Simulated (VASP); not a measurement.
# LiGa in VASP: notebook, part 2 of 2

VASP 6.6.1.

### Step 6. Single point, PBEsol (atom 3 (Ga) moved 0.08 Å along y)

The input, INCAR:

```
SYSTEM = LiGa
PREC = Accurate
ENCUT = 520
EDIFF = 1E-7
ISMEAR = 0
SIGMA = 0.05
LREAL = .False.
LASPH = .True.
NELM = 100
ALGO = Fast
ISIF = 2
LWAVE = .False.
LCHARG = .True.
GGA = PS
LELF = .True.
LVHAR = .True.
NBANDS = 24
```

The input, KPOINTS:

```
regular mesh
0
Gamma
  8 8 8
  0 0 0
```

The input, POSCAR:

```
LiGa
1.0
    0.0000000000      3.0760044726      3.0760044726
    3.0760044726      0.0000000000      3.0760044726
    3.0760044726      3.0760044726      0.0000000000
Li Ga
2 2
Direct
    0.0000000000      0.0000000000      0.0000000000
    0.2500000000      0.2500000000      0.2500000000
    0.5130038823      0.4869961177      0.5130038823
    0.7500000000      0.7500000000      0.7500000000
```

Potentials or basis: VASP PAW PBE potentials, release 64 (Li_sv, Ga_d).

On the command line:

```
cat potpaw_PBE.64/Li_sv/POTCAR potpaw_PBE.64/Ga_d/POTCAR > POTCAR
mpirun -np 1 vasp_std > vasp.out
```

Run time: 4.4 min. Hardware: 1 thread of Intel Xeon Platinum 8259CL at 2.50GHz (Skylake/Cascade Lake), shared host; peak memory 0.25 GiB.

Results (log left out):

```yaml
Free_energy: -11.9774 eV
Largest_force: 0.361 eV/Å
Band_gap_on_the_k_mesh: zero (bands 16 and 17 overlap by 0.79 eV)
```

Forces on the atoms (eV/Å):
```
Li   0.000  0.023  0.000
Li   0.000  0.097  0.000
Ga   0.000 -0.361  0.000
Ga   0.000  0.242  0.000
```

Levels at points of the mesh, in eV from the Fermi level:
| k point | band 14 | band 15 | band 16 | band 17 | band 18 | band 19 |
| --- | --- | --- | --- | --- | --- | --- |
| (0.00, 0.00, 0.00) | 0.24 | 0.47 | 0.67 | 0.69 | 0.82 | 1.00 |
| (0.50, 0.00, 0.00) | -6.28 | -1.17 | -0.95 | -0.09 | 0.74 | 0.98 |
| (0.00, 0.50, 0.00) | -6.53 | -1.17 | -0.97 | 0.04 | 0.78 | 1.02 |
| (0.50, 0.50, 0.00) | -7.33 | -3.36 | -3.36 | 0.00 | 0.00 | 7.56 |
| (0.50, 0.00, 0.50) | -7.16 | -3.39 | -3.34 | -0.12 | 0.13 | 7.39 |

Caveat: the cell differs from its parent crystal (atom 3 (Ga) moved 0.08 Å along y); the cutoff is under 1.25 times the usual one of these potentials, so pressure, stress and relaxed cells hold a basis-set (Pulay) error; the PAW data sets were made with another functional, which shifts forces and pressure a little.

### Step 7. Single point, PBEsol

The input, INCAR:

```
PREC = Accurate ; ENCUT = 520
EDIFF = 1E-6 ; ISMEAR = 0
SIGMA = 0.05 ; LREAL = F
LASPH = T ; NELM = 80
ALGO = Fast ; ISIF = 2
LWAVE = F ; LCHARG = F
GGA = PS ; NBANDS = 24
```

The input, KPOINTS:

```
Automatic mesh
0
Gamma
  8 8 8
```

The input, POSCAR:

```
LiGa
1.0
    0.0461400671      3.0760044726      3.0760044726
    3.0760044726      0.0461400671      3.0760044726
    3.1221445397      3.1221445397      0.0000000000
Li Ga
2 2
Direct
    0.0000000000      0.0000000000      0.0000000000
    0.2500000000      0.2500000000      0.2500000000
    0.5000000000      0.5000000000      0.5000000000
    0.7500000000      0.7500000000      0.7500000000
```

Potentials or basis: VASP PAW PBE potentials, release 64 (Li_sv, Ga_d).

On the command line:

```
cat potpaw_PBE.64/Li_sv/POTCAR potpaw_PBE.64/Ga_d/POTCAR > POTCAR
mpirun -np 1 vasp_std > vasp.out
```

OUTCAR:

```text
PREC = Accurate
   ENCUT = 520
   EDIFF = 1E-6
   ISMEAR = 0
   LREAL = F
   LASPH = T
   NELM = 80
   ISIF = 2
   GGA = PS

 ion  position               nearest neighbor table
   1  0.000  0.000  0.000-   4 2.64   4 2.64   4 2.69   4 2.69
   2  0.250  0.250  0.250-   3 2.64   3 2.64   3 2.69   3 2.69
   3  0.500  0.500  0.500-   2 2.64   2 2.64   4 2.64   4 2.64   4 2.69   4 2.69   2 2.69   2 2.69

   4  0.750  0.750  0.750-   3 2.64   3 2.64   1 2.64   1 2.64   3 2.69   1 2.69   3 2.69   1 2.69

  LATTYP: Found a body centered orthorhombic cell.
 ALAT       =     4.2848753344
 B/A-ratio  =     1.0304568528
 C/A-ratio  =     1.4357498095

  Lattice vectors:

 A1 = (   3.0760044726,   0.0461400671,  -3.0760044726)
 A2 = (  -3.0760044726,  -0.0461400671,  -3.0760044726)
 A3 = (   0.0461400671,   3.0760044726,   3.0760044726)

Analysis of symmetry for initial positions (statically):
=====================================================================
 Subroutine PRICEL returns:
 Original cell was already a primitive cell.

 Routine SETGRP: Setting up the symmetry group for a
[... 174 lines left out ...]

 E-fermi :   5.5061     XC(G=0): -10.2850

 val. band max:        5.4827591542   @ k =  -0.0000  -0.0000   0.1250
 cond. band min:       5.5196884601   @ k =   0.5000  -0.0000   0.5000
 fundamental gap:      0.0369293059
 Fermi energy:         5.5060572259

 k-point     1 :       0.0000    0.0000    0.0000
  band No.  band energies     occupation
      1     -41.1650      2.00000
      2     -41.1068      2.00000
      3     -10.0959      2.00000
      4     -10.0825      2.00000
      5     -10.0647      2.00000
      6     -10.0583      2.00000
[... 637 lines left out ...]
     23      10.9581      0.00000
     24      13.0785      0.00000

 [... further k-points ...]

------------------------ aborting loop because EDIFF is reached ----------------------------------------

  FORCE on cell =-STRESS in cart. coord.  units (eV):
  Direction    XX          YY          ZZ          XY          YZ          ZX
  --------------------------------------------------------------------------------------
  -------------------------------------------------------------------------------------
  Total        0.1337468      0.1337468     -0.1665632     -0.4152952      0.0000000     -0.0000000
  in kB        3.6821444      3.6821444     -4.5856040    -11.4333715      0.0000000     -0.0000000
  external PRESSURE =       0.9262283 kB  Pullay stress =       0.0000000 kB

 VOLUME and BASIS-vectors are now :
 -----------------------------------------------------------------------------
  energy-cutoff  :      520.00
  volume of cell :       58.20
      direct lattice vectors                 reciprocal lattice vectors
     0.046140067  3.076004473  3.076004473    -0.165023887  0.165023887  0.162548528
     3.076004473  0.046140067  3.076004473     0.165023887 -0.165023887  0.162548528
     3.122144540  3.122144540  0.000000000     0.160146333  0.160146333 -0.162548528

 POSITION                                       TOTAL-FORCE (eV/Angst)
 -----------------------------------------------------------------------------------
      0.00000      0.00000      0.00000        -0.000000     -0.000000     -0.001358
      1.56107      1.56107      1.53800         0.000000      0.000000      0.001358
      3.12214      3.12214      3.07600        -0.000000     -0.000000     -0.002497
      4.68322      4.68322      4.61401         0.000000      0.000000      0.002497
 -----------------------------------------------------------------------------------
    total drift:                                0.000000     -0.000000      0.000000

  FREE ENERGIE OF THE ION-ELECTRON SYSTEM (eV)
  ---------------------------------------------------
  free  energy   TOTEN  =       -11.9864795391 eV

  energy  without entropy=      -11.9858174232  energy(sigma->0) =      -11.98614848
```

Run time: 3.8 min. Hardware: 1 thread of Intel Xeon Platinum 8259CL at 2.50GHz (Skylake/Cascade Lake), shared host; peak memory 0.26 GiB.

What came out:

```yaml
Free_energy: -11.9865 eV
Band_gap_on_the_k_mesh: zero (bands 16 and 17 overlap by 0.72 eV)
```

Forces in eV/Å, atoms in the order of the input:
```
Li   0.000  0.000 -0.001
Li   0.000  0.000  0.001
Ga   0.000  0.000 -0.002
Ga   0.000  0.000  0.002
```

Levels at points of the mesh, in eV from the Fermi level:
```
           k point  band 12  band 13  band 14  band 15  band 16  band 17  band 18  band 19  band 20  band 21
(0.00, 0.00, 0.00)   -15.28   -10.59     0.38     0.47     0.54     0.57     0.84     1.16     1.18     4.17
(0.50, 0.00, 0.00)   -15.27    -8.83    -6.40    -1.13    -1.12    -0.16     0.79     0.87     4.97     7.64
(0.50, 0.50, 0.00)   -15.25    -7.41    -7.24    -3.50    -3.20    -0.18     0.22     7.47     7.67     7.86
(0.00, 0.00, 0.50)   -15.27    -8.97    -6.40    -1.00    -0.98     0.08     0.95     1.00     5.12     7.46
(0.50, 0.00, 0.50)   -15.26    -7.32    -7.32    -3.35    -3.35     0.01     0.01     7.53     7.53     7.93
```

Caveat: the cutoff is under 1.25 times the usual one of these potentials, so pressure, stress and relaxed cells hold a basis-set (Pulay) error; the PAW data sets were made with another functional, which shifts forces and pressure a little.

### Step 8. The runs side by side

| cell | gap on the mesh (eV) |
| --- | --- |
| a = 4.350 Å, angles 60.0°, 4 atoms, atomic positions A | none |
| a = 4.369 Å, angles 60.0°, 4 atoms, atomic positions A | none |
| a = 4.379 Å, angles 60.0°, 4 atoms, atomic positions A | none |
| a = 4.407 Å, angles 60.0°, 4 atoms, atomic positions A | none |
| a = 4.350 Å, angles 60.0°, 4 atoms, atomic positions B | none |
| a = 4.350, b = 4.350, c = 4.415 Å, angles 59.5, 59.5, 59.0°, 4 atoms, atomic positions A | none |

Alike in all rows: task single point; level PBEsol; potentials or basis VASP PAW PBE potentials, release 64 (Li_sv, Ga_d); no spin polarisation; k mesh 8 × 8 × 8; cutoff (eV) 520; smearing gaussian 0.05 eV.

Caveats: the cutoff is under 1.25 times the usual one of these potentials, so pressure, stress and relaxed cells hold a basis-set (Pulay) error; the PAW data sets were made with another functional, which shifts forces and pressure a little.

Total energies depend on the potentials used, so only differences within one code and one set of settings carry meaning.

The gap in the log of VASP goes by the Fermi energy; the results here count the filled bands.